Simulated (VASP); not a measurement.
# SrGaGe (P-6m2) in VASP: notebook

The runs below take SrGaGe through single point, with r2SCAN.

Program: VASP 6.6.1. These are calculated values, not measurements. Logs are shortened: lines on timing, memory, paths and dates and some standing lists are left out, and cuts for length are marked.

**1. The cell of the first run**

The structure is hexagonal, space group P-6m2 (No. 187). The conventional cell has a = 4.260 Å, b = 4.260 Å, c = 4.818 Å, α = 90.00°, β = 90.00°, γ = 120.00°. Sr (site symmetry -6m2) has 6 Ga at 3.44 Å and 6 Ge at 3.44 Å and 6 Sr at 4.26 Å within 4.5 Å. Within 3.2 Å of Ga (site symmetry -6m2) lie 3 Ge at 2.46 Å. Ge (site symmetry -6m2) has 3 Ga at 2.46 Å within 3.2 Å.

**2. Single point, r2SCAN (strain along c alone, the other axes held: +2.0 %)**

Contents of POSCAR:

```
SrGaGe
1.0
    4.2599712952      0.0000000000      0.0000000000
   -2.1299856476      3.6892433610      0.0000000000
    0.0000000000      0.0000000000      4.8183890715
Sr Ga Ge
1 1 1
Direct
    0.0000000000      0.0000000000      0.0000000000
    0.3333333333      0.6666666667      0.5000000000
    0.6666666667      0.3333333333      0.5000000000
```

Contents of INCAR.step1:

```
ALGO = Normal
EDIFF = 1E-4
ENCUT = 520
GGA = PE
ISMEAR = 0
LASPH = True
LCHARG = False
LREAL = False
LWAVE = True
NBANDS = 26
NELM = 60
PREC = Accurate
SIGMA = 0.1
```

Contents of INCAR.step2:

```
ALGO = Normal
EDIFF = 1E-7
ENCUT = 520
ISIF = 2
ISMEAR = 0
ISTART = 1
LASPH = True
LCHARG = True
LELF = True
LMIXTAU = True
LREAL = False
LVHAR = True
LWAVE = False
METAGGA = R2SCAN
NBANDS = 26
NELM = 60
PREC = Accurate
SIGMA = 0.1
```

Contents of KPOINTS:

```
k-points
0
Gamma
  12 12 10
```

Potentials or basis: VASP PAW PBE potentials, release 64 (Sr_sv, Ga_d, Ge_d).

The run is started by

```sh
$ cat potpaw_PBE.64/Sr_sv/POTCAR potpaw_PBE.64/Ga_d/POTCAR potpaw_PBE.64/Ge_d/POTCAR > POTCAR
$ cp INCAR.step1 INCAR
$ mpirun -np 1 vasp_std > vasp.out
$ cp INCAR.step2 INCAR
$ mpirun -np 1 vasp_std > vasp.out
```

OUTCAR:

```text
EDIFF = 1E-7
   ENCUT = 520
   ISIF = 2
   ISMEAR = 0
   ISTART = 1
   LASPH = True
   LREAL = False
   METAGGA = R2SCAN
   NELM = 60
   PREC = Accurate

 ion  position               nearest neighbor table
   1  0.000  0.000  0.000-   2 3.44   3 3.44   2 3.44   3 3.44   2 3.44   2 3.44   3 3.44   3 3.44
                             3 3.44   3 3.44   2 3.44   2 3.44
   2  0.333  0.667  0.500-   3 2.46   3 2.46   3 2.46   1 3.44   1 3.44   1 3.44   1 3.44   1 3.44
                             1 3.44
   3  0.667  0.333  0.500-   2 2.46   2 2.46   2 2.46   1 3.44   1 3.44   1 3.44   1 3.44   1 3.44
                             1 3.44

  LATTYP: Found a hexagonal cell.
 ALAT       =     4.2599712952
 C/A-ratio  =     1.1310848683

  Lattice vectors:

 A1 = (   4.2599712952,   0.0000000000,   0.0000000000)
 A2 = (  -2.1299856476,   3.6892433610,   0.0000000000)
 A3 = (   0.0000000000,   0.0000000000,   4.8183890715)

Analysis of symmetry for initial positions (statically):
=====================================================================
 Subroutine PRICEL returns:
 Original cell was already a primitive cell.

 Routine SETGRP: Setting up the symmetry group for a
 hexagonal supercell.

 Subroutine GETGRP returns: Found 12 space group operations
 (whereof 12 operations were pure point group operations)
 out of a pool of 24 trial point group operations.

The static configuration has the point symmetry D_3h.

Analysis of symmetry for dynamics (positions and initial velocities):
=====================================================================
 Subroutine PRICEL returns:
 Original cell was already a primitive cell.

 Routine SETGRP: Setting up the symmetry group for a
 hexagonal supercell.

 Subroutine GETGRP returns: Found 12 space group operations
 (whereof 12 operations were pure point group operations)
 out of a pool of 24 trial point group operations.

The dynamic configuration has the point symmetry D_3h.

 Subroutine INISYM returns: Found 12 space group operations
 (whereof 12 operations are pure point group operations),
 and found     1 'primitive' translations

----------------------------------------------------------------------------------------

                                     Primitive cell

  volume of cell :      75.7261

  direct lattice vectors                    reciprocal lattice vectors
     4.259971295  0.000000000  0.000000000     0.234743366  0.135529145  0.000000000
[... 82 lines left out ...]
   ISPIN  =      1    spin polarized calculation?
   LNONCOLLINEAR =      F non collinear calculations
   LSORBIT =      F    spin-orbit coupling
   LASPH  =      T    aspherical Exc in radial PAW
   ENCUT  =  520.0 eV  38.22 Ry    6.18 a.u.   7.92  7.92  8.96*2*pi/ulx,y,z
   NELM   =     60;   NELMIN=  2; NELMDL=  0     # of ELM steps
   EDIFF  = 0.1E-06   stopping-criterion for ELM
   LREAL  =      F    real-space projection
   EDIFFG = 0.1E-05   stopping-criterion for IOM
   NSW    =      0    number of steps for IOM
   IBRION =     -1    ionic relax: 0-MD 1-quasi-New 2-CG
   NFREE  =      0    steps in history (QN), initial steepest desc. (CG)
   ISIF   =      2    stress and relaxation
   ISYM   =      2    0-nonsym 1-usesym 2-fastsym
   POTIM  = 0.5000    time-step for ionic-motion
   TEBEG  =    0.0;   TEEND  =   0.0 temperature during run
   PSTRESS=    0.0 pullay stress
   NELECT =      37.0000    total number of electrons
   NUPDOWN=      -1.0000    fix difference up-down
   EMIN   =  10.00;   EMAX   =-10.00  energy-range for DOS
   EFERMI =   0.00;   METHOD = LEGACY
   ISMEAR =     0;   SIGMA  =   0.10  broadening in eV -4-tet -1-fermi 0-gaus
   EFERMI_NEDOS =   21; number of points for ismear=-14 and -15
   IALGO  =     38    algorithm
   IMIX   =      4    mixing-type and parameters
     AMIX     =   0.40;   BMIX     =  1.00
     AMIX_MAG =   1.60;   BMIX_MAG =  1.00
  volume/ion in A,a.u.               =      25.24       170.34
  Fermi-wavevector in a.u.,A,eV,Ry     =   1.289417  2.436645 22.621002  1.662597
  Thomas-Fermi vector in A             =   2.421311
   LORBIT       =      0    0 simple, 1 ext, 2 COOP (PROOUT), +10 PAW based schemes
   METAGGA = R2SCAN    functional components
   LHFCALC =     F    Hartree Fock is set to
   AEXX    =    0.0000 exact exchange contribution
   IVDW    =     0    specifies the selected vdW correction
   LEPSILON=     F    determine dielectric tensor
   LRPA    =     F    only Hartree local field effects (RPA)
 non-spin polarized calculation
 Gauss-broadening in eV      SIGMA  =   0.10
  energy-cutoff  :      520.00
  volume of cell :       75.73
 maximum number of plane-waves:      2082
 NGX is ok and might be reduce to    32
   NGX = 15   NGY = 15   NGZ = 17

 number of electron      36.9999997 magnetization

 Free energy of the ion-electron system (eV)
  ---------------------------------------------------
  ext. energy  EPLUGINS =         0.00000000
  ---------------------------------------------------
  free energy    TOTEN  =       -42.26109341 eV

  energy without entropy =      -42.25597652  energy(sigma->0) =      -42.25853496

 E-fermi :   4.4894     XC(G=0): -10.4510

 val. band max:        4.4859302914   @ k =   0.4167   0.0833   0.0000
 cond. band min:       4.4961830512   @ k =   0.2500   0.0833   0.5000
 fundamental gap:      0.0102527598
 Fermi energy:         4.4893754199

 k-point     1 :       0.0000    0.0000    0.0000
  band No.  band energies     occupation
      1     -32.7478      2.00000
      2     -20.9438      2.00000
      3     -20.9438      2.00000
      4     -20.8812      2.00000
      5     -20.8803      2.00000
      6     -20.8803      2.00000
[... 685 lines left out ...]
     25       9.8976      0.00000
     26      11.1224      0.00000

 [... further k-points ...]
[... 5 lines left out ...]
  --------------------------------------------------------------------------------------
  -------------------------------------------------------------------------------------
  Total       -0.1327427     -0.1327427     -0.7283480      0.0000000     -0.0000000      0.0000000
  in kB       -2.8085061     -2.8085061    -15.4100370      0.0000000     -0.0000000      0.0000000
  external PRESSURE =      -7.0090164 kB  Pullay stress =       0.0000000 kB

 VOLUME and BASIS-vectors are now :
 -----------------------------------------------------------------------------
  energy-cutoff  :      520.00
  volume of cell :       75.73
      direct lattice vectors                 reciprocal lattice vectors
     4.259971295  0.000000000  0.000000000     0.234743366  0.135529145  0.000000000
    -2.129985648  3.689243361  0.000000000     0.000000000  0.271058291  0.000000000
     0.000000000  0.000000000  4.818389072     0.000000000  0.000000000  0.207538243

 POSITION                                       TOTAL-FORCE (eV/Angst)
 -----------------------------------------------------------------------------------
      0.00000      0.00000      0.00000        -0.000000      0.000000      0.000000
     -0.00000      2.45950      2.40919         0.000000     -0.000000      0.000000
      2.12999      1.22975      2.40919         0.000000      0.000000      0.000000
 -----------------------------------------------------------------------------------
    total drift:                                0.000009     -0.000005      0.000000

  FREE ENERGIE OF THE ION-ELECTRON SYSTEM (eV)
  ---------------------------------------------------
  free  energy   TOTEN  =       -42.2610934110 eV

  energy  without entropy=      -42.2559765169  energy(sigma->0) =      -42.25853496
```

OSZICAR.step1:

```text
N       E                     dE             d eps       ncg     rms          rms(c)
DAV:   1     0.295708246287E+03    0.29571E+03   -0.18334E+04  6648   0.275E+03
DAV:   2     0.323303779099E+02   -0.26338E+03   -0.25477E+03  6090   0.597E+02
DAV:   3    -0.876650084736E+01   -0.41097E+02   -0.40720E+02  7128   0.158E+02
DAV:   4    -0.106321572687E+02   -0.18657E+01   -0.18604E+01  7934   0.344E+01
DAV:   5    -0.107201606533E+02   -0.88003E-01   -0.87913E-01  9408   0.606E+00    0.153E+01
DAV:   6    -0.106198850759E+02    0.10028E+00   -0.21018E-01  8824   0.489E+00    0.898E+00
DAV:   7    -0.105952151505E+02    0.24670E-01   -0.14256E-01  8238   0.332E+00    0.596E-01
DAV:   8    -0.105949751480E+02    0.24000E-03   -0.18523E-02  8426   0.109E+00    0.262E-01
DAV:   9    -0.105951352238E+02   -0.16008E-03   -0.11854E-03  7848   0.262E-01    0.127E-01
DAV:  10    -0.105951927338E+02   -0.57510E-04   -0.13032E-04  5272   0.134E-01
   1 F= -.10595193E+02 E0= -.10591823E+02  d E =-.673938E-02
```

Run time: 4.2 min. Hardware: 1 thread of Intel Xeon 6975P-C (Granite Rapids), shared host; peak memory 0.38 GiB.

What came out:

```yaml
Free_energy: -42.2611 eV
Pressure: -0.7 GPa
Band_gap_on_the_k_mesh: zero (an odd number of electrons rules out a gap without spin polarisation)
```

Levels at points of the mesh, in eV from the Fermi level:
```tsv
k point	band 16	band 17	band 18	band 19	band 20	band 21	band 22	band 23
(0.00, 0.00, 0.00)	-2.36	-1.46	-1.46	-0.82	0.05	3.03	3.03	4.44
(0.50, 0.00, 0.00)	-7.46	-2.68	-1.82	-0.59	1.31	2.66	3.54	3.68
(0.00, 0.00, 0.50)	-4.65	-1.08	-1.07	-0.32	1.62	1.62	2.92	2.92
(0.50, 0.00, 0.50)	-7.07	-3.00	-2.17	-1.41	0.70	3.98	5.06	5.83
```

Caveat: the cell differs from its parent crystal (strain along c alone, the other axes held: +2.0 %); the PAW data sets were made with another functional, which shifts forces and pressure a little.

**3. Single point, r2SCAN (strain along c alone, the other axes held: +4.0 %)**

Edit POSCAR of step 2 so:

```diff
@@ -4,3 +4,3 @@
    -2.1299856476      3.6892433610      0.0000000000
-    0.0000000000      0.0000000000      4.8183890715
+    0.0000000000      0.0000000000      4.9128672886
 Sr Ga Ge
```

Contents of INCAR.step1:

```
SYSTEM = SrGaGe
PREC = Accurate ; ENCUT = 520
ISMEAR = 0 ; SIGMA = 0.1
LREAL = .FALSE. ; LASPH = .TRUE.
NELM = 60 ; NBANDS = 26
GGA = PE ; ALGO = Normal
EDIFF = 1E-4 ; LWAVE = .TRUE.
LCHARG = .FALSE.
```

Contents of INCAR.step2:

```
SYSTEM = SrGaGe
PREC = Accurate ; ENCUT = 520
EDIFF = 1E-7 ; ISMEAR = 0
SIGMA = 0.1 ; LREAL = .FALSE.
LASPH = .TRUE. ; NELM = 60
ALGO = Normal ; ISIF = 2
LWAVE = .FALSE. ; LCHARG = .FALSE.
METAGGA = R2SCAN ; LMIXTAU = .TRUE.
NBANDS = 26 ; ISTART = 1
```

Contents of KPOINTS:

```
regular mesh
0
G
  12 12 10
  0 0 0
```

Potentials or basis: VASP PAW PBE potentials, release 64 (Sr_sv, Ga_d, Ge_d).

The run is started by

```sh
$ cat potpaw_PBE.64/Sr_sv/POTCAR potpaw_PBE.64/Ga_d/POTCAR potpaw_PBE.64/Ge_d/POTCAR > POTCAR
$ cp INCAR.step1 INCAR
$ mpirun -np 1 vasp_std > vasp.out
$ cp INCAR.step2 INCAR
$ mpirun -np 1 vasp_std > vasp.out
```

It took 4.8 min on 1 thread of Intel Xeon 6975P-C (Granite Rapids), shared host; peak memory 0.4 GiB.

It converged, with:

```yaml
Free_energy: -42.2407 eV
Pressure: -1.4 GPa
Band_gap_on_the_k_mesh: zero (an odd number of electrons rules out a gap without spin polarisation)
```

Stress tensor (GPa, compression positive):
```
-0.58  0.00  0.00
 0.00 -0.58  0.00
 0.00  0.00 -2.92
```

Levels at points of the mesh, in eV from the Fermi level:
```tsv
k point	band 16	band 17	band 18	band 19	band 20	band 21	band 22	band 23
(0.00, 0.00, 0.00)	-2.48	-1.41	-1.41	-0.81	-0.05	3.05	3.05	4.34
(0.50, 0.00, 0.00)	-7.43	-2.66	-1.88	-0.54	1.20	2.45	3.47	3.49
(0.00, 0.00, 0.50)	-4.65	-1.06	-1.06	-0.33	1.70	1.70	2.89	2.89
(0.50, 0.00, 0.50)	-7.07	-2.96	-2.18	-1.41	0.68	3.78	4.79	5.76
```

Caveat: the cell differs from its parent crystal (strain along c alone, the other axes held: +4.0 %); the PAW data sets were made with another functional, which shifts forces and pressure a little.

**4. Single point, r2SCAN (strain along c alone, the other axes held: +6.0 %)**

Edit POSCAR of step 3 so:

```diff
@@ -4,3 +4,3 @@
    -2.1299856476      3.6892433610      0.0000000000
-    0.0000000000      0.0000000000      4.9128672886
+    0.0000000000      0.0000000000      5.0073455057
 Sr Ga Ge
```

Contents of INCAR.step1:

```
SYSTEM = SrGaGe
ALGO = Normal
EDIFF = 1E-4
ENCUT = 520
GGA = PE
ISMEAR = 0
LASPH = .TRUE.
LCHARG = .FALSE.
LREAL = .FALSE.
LWAVE = .TRUE.
NBANDS = 26
NELM = 60
PREC = Accurate
SIGMA = 0.1
```

Contents of INCAR.step2:

```
SYSTEM = SrGaGe
ALGO = Normal
EDIFF = 1E-6
ENCUT = 520
ISIF = 2
ISMEAR = 0
ISTART = 1
LASPH = .TRUE.
LCHARG = .TRUE.
LELF = .TRUE.
LMIXTAU = .TRUE.
LREAL = .FALSE.
LVHAR = .TRUE.
LWAVE = .FALSE.
METAGGA = R2SCAN
NBANDS = 26
NELM = 60
PREC = Accurate
SIGMA = 0.1
```

Contents of KPOINTS:

```
k-points
0
G
  12 12 10
  0 0 0
```

The run is started by

```sh
$ cat potpaw_PBE.64/Sr_sv/POTCAR potpaw_PBE.64/Ga_d/POTCAR potpaw_PBE.64/Ge_d/POTCAR > POTCAR
$ cp INCAR.step1 INCAR
$ mpirun -np 1 vasp_std > vasp.out
$ cp INCAR.step2 INCAR
$ mpirun -np 1 vasp_std > vasp.out
```

Run time: 3.9 min. Hardware: 1 thread of Intel Xeon 6975P-C (Granite Rapids), shared host; peak memory 0.39 GiB.

The run converged. Its results:

* Free energy: -42.2081 eV
* Pressure: -1.9 GPa
* Band gap on the k mesh: zero (an odd number of electrons rules out a gap without spin polarisation)

Stress tensor (GPa, compression positive):
```
-0.79  0.00  0.00
 0.00 -0.79  0.00
 0.00  0.00 -4.11
```

Levels at points of the mesh, in eV from the Fermi level:
```csv
k point,band 15,band 16,band 17,band 18,band 19,band 20,band 21,band 22,band 23,band 24
"(0.00, 0.00, 0.00)",-11.42,-2.58,-1.35,-1.35,-0.82,-0.12,3.07,3.07,4.25,4.31
"(0.50, 0.00, 0.00)",-9.53,-7.39,-2.64,-1.93,-0.49,1.11,2.26,3.32,3.42,5.43
"(0.00, 0.00, 0.50)",-11.04,-4.65,-1.03,-1.03,-0.32,1.78,1.78,2.70,2.87,2.87
"(0.50, 0.00, 0.50)",-9.59,-7.07,-2.91,-2.18,-1.40,0.67,3.60,4.53,5.61,5.70
```

Caveat: the cell differs from its parent crystal (strain along c alone, the other axes held: +6.0 %); the PAW data sets were made with another functional, which shifts forces and pressure a little.

**5. Summary**

| cell | gap on the mesh (eV) | pressure (GPa) |
| --- | --- | --- |
| a = 4.260, b = 4.260, c = 4.818 Å, angles 90.0, 90.0, 120.0°, 3 atoms | none | -0.7 |
| a = 4.260, b = 4.260, c = 4.913 Å, angles 90.0, 90.0, 120.0°, 3 atoms | none | -1.4 |
| a = 4.260, b = 4.260, c = 5.007 Å, angles 90.0, 90.0, 120.0°, 3 atoms | none | -1.9 |

Alike in all rows: task single point; level r2SCAN; potentials or basis VASP PAW PBE potentials, release 64 (Sr_sv, Ga_d, Ge_d); no spin polarisation; k mesh 12 × 12 × 10; cutoff (eV) 520; smearing gaussian 0.1 eV.

Caveats: the PAW data sets were made with another functional, which shifts forces and pressure a little.

Total energies depend on the potentials used, so only differences within one code and one set of settings carry meaning.

The gap in the log of VASP goes by the Fermi energy; the results here count the filled bands.